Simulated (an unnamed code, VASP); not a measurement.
# Two plane-wave programs on Si

INCAR

```
PREC = Accurate ; ENCUT = 520
EDIFF = 1E-6 ; ISMEAR = 0
SIGMA = 0.05 ; LREAL = False
LASPH = True ; NELM = 80
ALGO = Normal ; ISIF = 2
LWAVE = False ; LCHARG = True
GGA = PE ; LELF = True
LVHAR = True ; NBANDS = 11
```

The input KPOINTS:

```
Automatic mesh
0
Gamma
  10 10 10
```

The input POSCAR:

```
Si
1.0
    0.0000000000      2.7759158441      2.3997792472
    2.7759158441      0.0000000000      2.3997792472
    2.7759158441      2.7759158441      0.0000000000
Si
2
Direct
    0.5000000000      0.5000000000      0.5000000000
    0.7500000000      0.7500000000      0.7500000000
```

Input for the unnamed code:

```yaml
crystal:
  lattice:
    - [0.0, 2.7759158441, 2.3997792472]
    - [2.7759158441, 0.0, 2.3997792472]
    - [2.7759158441, 2.7759158441, 0.0]
  atoms:
    - { symbol: Si, position: [0.5, 0.5, 0.5] }
    - { symbol: Si, position: [0.75, 0.75, 0.75] }
basis:
  ecutwfc: 420
kpoints:
  mp_grid: { grid: [10, 10, 10] }
hamiltonian:
  xc: pbe
scf:
  occupations: { method: gaussian, width: 0.05 }
output:
  forces: true
  stress: true
  eigenvalues: true
```

Alike in both runs: task single point; functional PBE; k mesh 10 × 10 × 10; occupations gaussian, width 0.05 eV; no spin polarisation.

|  | VASP | unnamed code |
| --- | --- | --- |
| version | VASP 6.6.1 | unnamed code |
| potentials or method | VASP PAW PBE potentials, release 64 (Si), cutoff 520 eV | scalar-relativistic, plane waves, PAW |
| valence electrons in the cell | 8 | 8 |

|  | VASP | unnamed code | unnamed code less VASP |
| --- | --- | --- | --- |
| gap on the k mesh at the Fermi level (eV) | none | none | - |
| pressure (GPa) | 9.7 | 9.8 | +0.09 |
| traceless stress, the component that is largest in VASP (GPa) | 5.73 | 5.70 | -0.034 |

A gap of «none» marks a metal or a gap that the smearing closes.

Run times:

- unnamed code: 1.9 s of wall time on 1 thread of an Arm Neoverse V1, started by `dft run input.yaml --threads 1 --pin off --max-ram 2048MiB --backend cpu --events-out ev --progress --plain --runs-dir out`.

Each time is that of a single run on a shared host, so it is rough. A run may also have computed things that aren't shown. The unnamed code was a development build.
